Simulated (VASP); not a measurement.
# TaW in VASP: settings compared, part 2 of 3

VASP 6.6.1. Earlier steps stand in the parts before.

### Step 3. Relaxation of the atoms, PBE

The input, INCAR:

```
SYSTEM = TaW
PREC     = Accurate       ! precision mode
ENCUT    = 520            ! plane-wave cutoff, eV
EDIFF    = 1E-6           ! SCF threshold, eV
ISMEAR   = -1             ! smearing method
SIGMA    = 0.05           ! smearing width, eV
LREAL    = .False.        ! projectors in reciprocal space
LASPH    = .True.         ! aspherical terms in the spheres
NELM     = 80             ! most SCF steps
ALGO     = Normal         ! electronic algorithm
ISIF     = 2              ! what is computed and relaxed
LWAVE    = .False.        ! write WAVECAR
LCHARG   = .False.        ! write CHGCAR
LDIPOL   = .True.       
IDIPOL   = 3            
DIPOL    = 0.5 0.5 0.500
GGA      = PE             ! functional
IBRION   = 2              ! ionic algorithm
NSW      = 40             ! ionic steps
EDIFFG   = -0.01          ! ionic threshold
```

The input, KPOINTS:

```
regular mesh
0
Gamma
  7 7 1
  0 0 0
```

The input, POSCAR:

```
TaW
1.0
    2.8156310853      0.0000000000      0.0000000000
   -0.9649541523      2.6451166123      0.0000000000
    0.0000000000      0.0000000000     26.3034960250
W Ta
3 3
Selective dynamics
Direct
    0.5000000000      0.5000000000      0.2851332003  F F F
    0.5000000000      0.5000000000      0.4570266401  F F F
    0.5000000000      0.5000000000      0.6289200798  T T T
    0.0000000000      0.0000000000      0.3710799202  F F F
    0.0000000000      0.0000000000      0.5429733599  T T T
    0.0000000000      0.0000000000      0.7148667997  T T T
```

Potentials or basis: VASP PAW PBE potentials, release 64 (W_sv, Ta_pv).

Started as:

```bash
$ cat potpaw_PBE.64/W_sv/POTCAR potpaw_PBE.64/Ta_pv/POTCAR > POTCAR
$ mpirun -np 1 vasp_std > vasp.out
```

OUTCAR:

```text
SYSTEM = TaW
   PREC = Accurate
   ENCUT = 520
   EDIFF = 1E-6
   ISMEAR = -1
   LREAL = .False.
   LASPH = .True.
   NELM = 80
   ISIF = 2
   GGA = PE
   IBRION = 2
   NSW = 40
   EDIFFG = -0.01

 ion  position               nearest neighbor table
   1  0.500  0.500  0.285-   4 2.78   4 2.78   4 3.23   4 3.23
   2  0.500  0.500  0.457-   5 2.78   5 2.78   4 2.78   4 2.78   5 3.23   5 3.23   4 3.23   4 3.23

   3  0.500  0.500  0.629-   5 2.78   5 2.78   6 2.78   6 2.78   5 3.23   5 3.23   6 3.23   6 3.23

   4  0.000  0.000  0.371-   2 2.78   2 2.78   1 2.78   1 2.78   2 3.23   2 3.23   1 3.23   1 3.23

   5  0.000  0.000  0.543-   2 2.78   2 2.78   3 2.78   3 2.78   2 3.23   2 3.23   3 3.23   3 3.23

   6  0.000  0.000  0.715-   3 2.78   3 2.78   3 3.23   3 3.23

  LATTYP: Found a base centered orthorhombic cell.
 ALAT       =     3.2282575800
 B/A-ratio  =     1.4292697797
 C/A-ratio  =     8.1478925931

  Lattice vectors:

 A1 = (   2.8156310853,   0.0000000000,   0.0000000000)
 A2 = (  -0.9649541523,   2.6451166123,   0.0000000000)
 A3 = (   0.0000000000,   0.0000000000,  26.3034960250)

Analysis of symmetry for initial positions (statically):
=====================================================================
 Subroutine PRICEL returns:
 Original cell was already a primitive cell.

 Routine SETGRP: Setting up the symmetry group for a
 base centered orthorhombic supercell.

 Subroutine GETGRP returns: Found  4 space group operations
 (whereof  4 operations were pure point group operations)
 out of a pool of  8 trial point group operations.

The static configuration has the point symmetry C_2v.

[... 215 lines left out ...]
--------------------------------------- Ionic step        2  -------------------------------------------

 number of electron      75.0000002 magnetization

------------------------ aborting loop because EDIFF is reached ----------------------------------------
[... 69 lines left out ...]
  FREE ENERGIE OF THE ION-ELECTRON SYSTEM (eV)
  ---------------------------------------------------
  free  energy   TOTEN  =       -72.1061785953 eV

  energy  without entropy=      -72.0748361617  energy(sigma->0) =      -72.09050738

[... ionic steps 4 to 8 ...]

--------------------------------------- Ionic step        9  -------------------------------------------

 number of electron      75.0000004 magnetization

------------------------ aborting loop because EDIFF is reached ----------------------------------------
[... 37 lines left out ...]
 number of electron      75.0000005 magnetization

------------------------ aborting loop because EDIFF is reached ----------------------------------------

 vacuum level on the upper side and lower side of the slab       (xc-potential included)        -0.158         0.071

  FORCE on cell =-STRESS in cart. coord.  units (eV):
  Direction    XX          YY          ZZ          XY          YZ          ZX
  --------------------------------------------------------------------------------------
  -------------------------------------------------------------------------------------
  Total       -3.6530377     -4.0060616     -0.3002527     -0.4838517      0.0000000      0.0000000
  in kB      -29.8765669    -32.7637921     -2.4556330     -3.9572074      0.0000000      0.0000000
  external PRESSURE =     -21.6986640 kB  Pullay stress =       0.0000000 kB
[... 27 lines left out ...]
--------------------------------------- Ionic step       11  -------------------------------------------

 number of electron      75.0000004 magnetization

 dipolmoment           0.000000      0.000000     -0.007067 electrons x Angstroem

 Free energy of the ion-electron system (eV)
  ---------------------------------------------------
  ext. energy  EPLUGINS =         0.00000000
  ---------------------------------------------------
  free energy    TOTEN  =       -72.10810876 eV

  energy without entropy =      -72.07684988  energy(sigma->0) =      -72.09247932

 E-fermi :   1.9470     XC(G=0):  -7.6065

 val. band max:        1.8941202956   @ k =   0.0000   0.0000   0.0000
 cond. band min:       1.9611425641   @ k =   0.0000   0.0000   0.0000
 fundamental gap:      0.0670222684
 Fermi energy:         1.9469938594

 k-point     1 :       0.0000    0.0000    0.0000
  band No.  band energies     occupation
      1     -71.7695      2.00000
      2     -71.6205      2.00000
      3     -71.5012      2.00000
      4     -36.1030      2.00000
      5     -35.9013      2.00000
      6     -35.7862      2.00000
[... 757 lines left out ...]
     44       5.4258      0.00000
     45       6.5931      0.00000

------------------------ aborting loop because EDIFF is reached ----------------------------------------

 vacuum level on the upper side and lower side of the slab       (xc-potential included)        -0.206        -0.033

  FORCE on cell =-STRESS in cart. coord.  units (eV):
  Direction    XX          YY          ZZ          XY          YZ          ZX
  --------------------------------------------------------------------------------------
  -------------------------------------------------------------------------------------
  Total       -3.6623116     -4.0158523     -0.2991159     -0.4845600      0.0000000      0.0000000
  in kB      -29.9524136    -32.8438653     -2.4463357     -3.9630001      0.0000000      0.0000000
  external PRESSURE =     -21.7475382 kB  Pullay stress =       0.0000000 kB
[... 21 lines left out ...]
  FREE ENERGIE OF THE ION-ELECTRON SYSTEM (eV)
  ---------------------------------------------------
  free  energy   TOTEN  =       -72.1081087634 eV

  energy  without entropy=      -72.0768498804  energy(sigma->0) =      -72.09247932

 reached required accuracy - stopping structural energy minimisation

 vacuum level on the upper side and lower side of the slab         6.605         6.782
```

CONTCAR:

```text
TaW
   1.00000000000000
     2.8156310853000002    0.0000000000000000    0.0000000000000000
    -0.9649541523000000    2.6451166122999998    0.0000000000000000
     0.0000000000000000    0.0000000000000000   26.3034960250000012
  W               Ta
     3     3
Selective dynamics
Direct
     0.5000000000000000    0.5000000000000000    0.2851332003000024   F   F   F
     0.5000000000000000    0.5000000000000000    0.4570266400999969   F   F   F
     0.5000000000000000    0.5000000000000000    0.6308671195358814   T   T   T
     0.0000000000000000    0.0000000000000000    0.3710799202000032   F   F   F
     0.0000000000000000    0.0000000000000000    0.5435425608692722   T   T   T
     0.0000000000000000    0.0000000000000000    0.7155756829031561   T   T   T

  0.00000000E+00  0.00000000E+00  0.00000000E+00
  0.00000000E+00  0.00000000E+00  0.00000000E+00
  0.00000000E+00  0.00000000E+00  0.00000000E+00
  0.00000000E+00  0.00000000E+00  0.00000000E+00
  0.00000000E+00  0.00000000E+00  0.00000000E+00
  0.00000000E+00  0.00000000E+00  0.00000000E+00
```

Run time: 14 min. Hardware: 1 thread of Intel Xeon Platinum 8559C (Emerald Rapids), shared host; peak memory 0.39 GiB.

Results:

* Free energy: -72.1081 eV
* Energy gained by relaxing: 1.6 meV/atom
* Ionic steps: 11
* Band gap on the k mesh: none (metal or under the smearing width)

Step by step:
```
step  energy change (eV)  largest force (eV/Å)  pressure (GPa)
   1              0.0000                0.5075           -1.99
   2             -0.0074                0.5078           -1.88
   3             -0.0074                0.5086           -1.88
   4             -0.0080                0.5041           -1.88
   5             -0.0082                0.4984           -1.88
   6             -0.0085                0.4989           -1.92
   7             -0.0091                0.4982           -2.05
   8             -0.0091                0.4969           -2.30
   9             -0.0093                0.4979           -2.17
  10             -0.0093                0.4983           -2.17
  11             -0.0094                0.4976           -2.17
```

Final structure:
```
W Ta
1.0
     2.81563    0.00000    0.00000
    -0.96495    2.64512    0.00000
     0.00000    0.00000   26.30350
W Ta
3 3
Direct
  0.50000 0.50000 0.28513
  0.50000 0.50000 0.45703
  0.50000 0.50000 0.63087
  0.00000 0.00000 0.37108
  0.00000 0.00000 0.54354
  0.00000 0.00000 0.71558
```

### Step 4. Relaxation of the atoms, PBEsol

Edit INCAR of step 3 so:

```diff
@@ -16,3 +16,3 @@
 DIPOL    = 0.5 0.5 0.500
-GGA      = PE             ! functional
+GGA      = PS             ! functional
 IBRION   = 2              ! ionic algorithm
```

KPOINTS is that of step 3.

POSCAR is that of step 3.

Started as:

```bash
$ cat potpaw_PBE.64/W_sv/POTCAR potpaw_PBE.64/Ta_pv/POTCAR > POTCAR
$ mpirun -np 1 vasp_std > vasp.out
```

Wall time 17 min (1 thread of Intel Xeon Platinum 8559C (Emerald Rapids), shared host); peak memory 0.4 GiB.

It converged, with:

```
Free energy               : -76.5814 eV
Energy gained by relaxing : 4.9 meV/atom
Ionic steps               : 12
Band gap on the k mesh    : none (metal or under the smearing width)
```

The path:
| step | energy change (eV) | largest force (eV/Å) | pressure (GPa) |
| --- | --- | --- | --- |
| 1 | 0.0000 | 0.6744 | -5.75 |
| 2 | -0.0173 | 0.6696 | -5.45 |
| 3 | -0.0177 | 0.6692 | -5.38 |
| 4 | -0.0206 | 0.6657 | -5.27 |
| 5 | -0.0223 | 0.6615 | -5.09 |
| 6 | -0.0244 | 0.6629 | -5.01 |
| 7 | -0.0285 | 0.6667 | -4.74 |
| 8 | -0.0250 | 0.6725 | -4.18 |
| 9 | -0.0291 | 0.6684 | -4.59 |
| 10 | -0.0286 | 0.6681 | -4.37 |
| 11 | -0.0295 | 0.6686 | -4.50 |
| 12 | -0.0296 | 0.6675 | -4.48 |

Final structure:
```cif
data_structure
_symmetry_space_group_name_H-M 'P 1'
_symmetry_Int_Tables_number 1
_cell_length_a 2.8156
_cell_length_b 2.8156
_cell_length_c 26.3035
_cell_angle_alpha 90.000
_cell_angle_beta 90.000
_cell_angle_gamma 110.042
_cell_volume 195.90
loop_
_atom_site_label
_atom_site_type_symbol
_atom_site_fract_x
_atom_site_fract_y
_atom_site_fract_z
_atom_site_occupancy
W1 W 0.50000 0.50000 0.28513 1
W2 W 0.50000 0.50000 0.45703 1
W3 W 0.50000 0.50000 0.62734 1
Ta1 Ta 0.00000 0.00000 0.37108 1
Ta2 Ta 0.00000 0.00000 0.54172 1
Ta3 Ta 0.00000 0.00000 0.71018 1
```

Levels at points of the mesh, in eV from the Fermi level:
```tsv
k point	band 34	band 35	band 36	band 37	band 38	band 39	band 40	band 41
(0.00, 0.00, 0.00)	-0.25	-0.23	-0.05	0.00	0.04	0.22	0.63	0.65
```

Caveat: the PAW data sets were made with another functional, which shifts forces and pressure a little. The run has no spin-orbit coupling, so splittings on Ta, W are missing.

### Step 5. Relaxation of the atoms, RPBE

Edit INCAR of step 4 so:

```diff
@@ -16,3 +16,3 @@
 DIPOL    = 0.5 0.5 0.500
-GGA      = PS             ! functional
+GGA      = RP             ! functional
 IBRION   = 2              ! ionic algorithm
```

KPOINTS is that of step 4.

POSCAR is that of step 4.

Potentials or basis: VASP PAW PBE potentials, release 64 (W_sv, Ta_pv).

Started as:

```bash
$ cat potpaw_PBE.64/W_sv/POTCAR potpaw_PBE.64/Ta_pv/POTCAR > POTCAR
$ mpirun -np 1 vasp_std > vasp.out
```

OUTCAR:

```text
SYSTEM = TaW
   PREC = Accurate
   ENCUT = 520
   EDIFF = 1E-6
   ISMEAR = -1
   LREAL = .False.
   LASPH = .True.
   NELM = 80
   ISIF = 2
   GGA = RP
   IBRION = 2
   NSW = 40
   EDIFFG = -0.01

 ion  position               nearest neighbor table
   1  0.500  0.500  0.285-   4 2.78   4 2.78   4 3.23   4 3.23
   2  0.500  0.500  0.457-   5 2.78   5 2.78   4 2.78   4 2.78   5 3.23   5 3.23   4 3.23   4 3.23

   3  0.500  0.500  0.629-   5 2.78   5 2.78   6 2.78   6 2.78   5 3.23   5 3.23   6 3.23   6 3.23

   4  0.000  0.000  0.371-   2 2.78   2 2.78   1 2.78   1 2.78   2 3.23   2 3.23   1 3.23   1 3.23

   5  0.000  0.000  0.543-   2 2.78   2 2.78   3 2.78   3 2.78   2 3.23   2 3.23   3 3.23   3 3.23

   6  0.000  0.000  0.715-   3 2.78   3 2.78   3 3.23   3 3.23

  LATTYP: Found a base centered orthorhombic cell.
 ALAT       =     3.2282575800
 B/A-ratio  =     1.4292697797
 C/A-ratio  =     8.1478925931

  Lattice vectors:

[... 366 lines left out ...]
  -------------------------------------------------------------------------------------
  Total       -1.9655220     -2.3541347      0.3925149     -0.5326294      0.0000000      0.0000000
  in kB      -16.0751280    -19.2534182      3.2102044     -4.3561388      0.0000000      0.0000000
  external PRESSURE =     -10.7061139 kB  Pullay stress =       0.0000000 kB
[... 27 lines left out ...]
--------------------------------------- Ionic step       12  -------------------------------------------

 number of electron      75.0000003 magnetization

 dipolmoment           0.000000      0.000000     -0.005943 electrons x Angstroem

 Free energy of the ion-electron system (eV)
  ---------------------------------------------------
  ext. energy  EPLUGINS =         0.00000000
  ---------------------------------------------------
  free energy    TOTEN  =       -69.08012142 eV

  energy without entropy =      -69.04894485  energy(sigma->0) =      -69.06453314

 E-fermi :   2.0563     XC(G=0):  -7.5946

 val. band max:        2.0327397920   @ k =  -0.1429   0.1429   0.0000
 cond. band min:       2.0716232013   @ k =   0.0000   0.0000   0.0000
 fundamental gap:      0.0388834094
 Fermi energy:         2.0563124807

 k-point     1 :       0.0000    0.0000    0.0000
  band No.  band energies     occupation
      1     -71.6871      2.00000
      2     -71.5591      2.00000
      3     -71.4332      2.00000
      4     -36.0260      2.00000
      5     -35.8246      2.00000
      6     -35.7089      2.00000
[... 757 lines left out ...]
     44       5.5172      0.00000
     45       6.6967      0.00000

------------------------ aborting loop because EDIFF is reached ----------------------------------------

 vacuum level on the upper side and lower side of the slab       (xc-potential included)        -0.078         0.059

  FORCE on cell =-STRESS in cart. coord.  units (eV):
  Direction    XX          YY          ZZ          XY          YZ          ZX
  --------------------------------------------------------------------------------------
  -------------------------------------------------------------------------------------
  Total       -1.9686848     -2.3571354      0.3888657     -0.5324072      0.0000000      0.0000000
  in kB      -16.1009951    -19.2779593      3.1803588     -4.3543213      0.0000000      0.0000000
  external PRESSURE =     -10.7328652 kB  Pullay stress =       0.0000000 kB
[... 21 lines left out ...]
  FREE ENERGIE OF THE ION-ELECTRON SYSTEM (eV)
  ---------------------------------------------------
  free  energy   TOTEN  =       -69.0801214219 eV

  energy  without entropy=      -69.0489448548  energy(sigma->0) =      -69.06453314

 reached required accuracy - stopping structural energy minimisation

 vacuum level on the upper side and lower side of the slab         6.713         6.858
```

OSZICAR:

```text
N       E                     dE             d eps       ncg     rms          rms(c)
DAV:   1     0.864898243950E+03    0.86490E+03   -0.45346E+04  1656   0.164E+03
DAV:   2    -0.330119111312E+02   -0.89791E+03   -0.88337E+03  1616   0.505E+02
DAV:   3    -0.720968640497E+02   -0.39085E+02   -0.37485E+02  1804   0.100E+02
[... 147 lines left out ...]
DAV:   1    -0.690801167465E+02    0.45536E-05   -0.59033E-04  1526   0.164E-01    0.506E-03
DAV:   2    -0.690801234928E+02   -0.67463E-05   -0.65047E-05  1593   0.406E-02    0.641E-03
DAV:   3    -0.690801262142E+02   -0.27214E-05   -0.75474E-05  1488   0.237E-02    0.847E-03
DAV:   4    -0.690801219737E+02    0.42405E-05   -0.43865E-05  1336   0.177E-02    0.319E-03
DAV:   5    -0.690801214219E+02    0.55184E-06   -0.39127E-06  1086   0.689E-03
  12 F= -.69080121E+02 E0= -.69064533E+02  d E =-.304815E-03
```

It took 15 min on 1 thread of Intel Xeon Platinum 8559C (Emerald Rapids), shared host; peak memory 0.39 GiB.

What came out:

```yaml
Free_energy: -69.0801 eV
Energy_gained_by_relaxing: 2.9 meV/atom
Ionic_steps: 12
Band_gap_on_the_k_mesh: none (metal or under the smearing width)
```

The path:
```csv
step,energy change (eV),largest force (eV/Å),pressure (GPa)
1,0.0000,0.5093,-0.23
2,-0.0066,0.5123,-0.20
3,-0.0067,0.5128,-0.19
4,-0.0086,0.5092,-0.26
5,-0.0130,0.5000,-0.46
6,-0.0153,0.4827,-0.84
7,-0.0169,0.4866,-1.01
8,-0.0174,0.4898,-1.15
9,-0.0174,0.4887,-1.15
10,-0.0175,0.4917,-1.12
11,-0.0177,0.4956,-1.07
12,-0.0177,0.4953,-1.07
```

Final structure:
```xyz
6
Lattice="2.8156 0.0000 0.0000 -0.9650 2.6451 0.0000 0.0000 0.0000 26.3035" Properties=species:S:1:pos:R:3 pbc="T T T"
W     0.9253    1.3226    7.5000
W     0.9253    1.3226   12.0214
W     0.9253    1.3226   16.6387
Ta    0.0000    0.0000    9.7607
Ta    0.0000    0.0000   14.3197
Ta    0.0000    0.0000   18.8897
```

Levels at points of the mesh, in eV from the Fermi level:
```
           k point  band 33  band 34  band 35  band 36  band 37  band 38  band 39  band 40  band 41  band 42
(0.00, 0.00, 0.00)    -0.59    -0.37    -0.24    -0.08     0.02     0.15     0.18     0.51     0.75     1.17
```

Caveat: the PAW data sets were made with another functional, which shifts forces and pressure a little. Spin-orbit coupling is left out, which matters for the levels of Ta, W.

(Continued in part 3 of 3.)
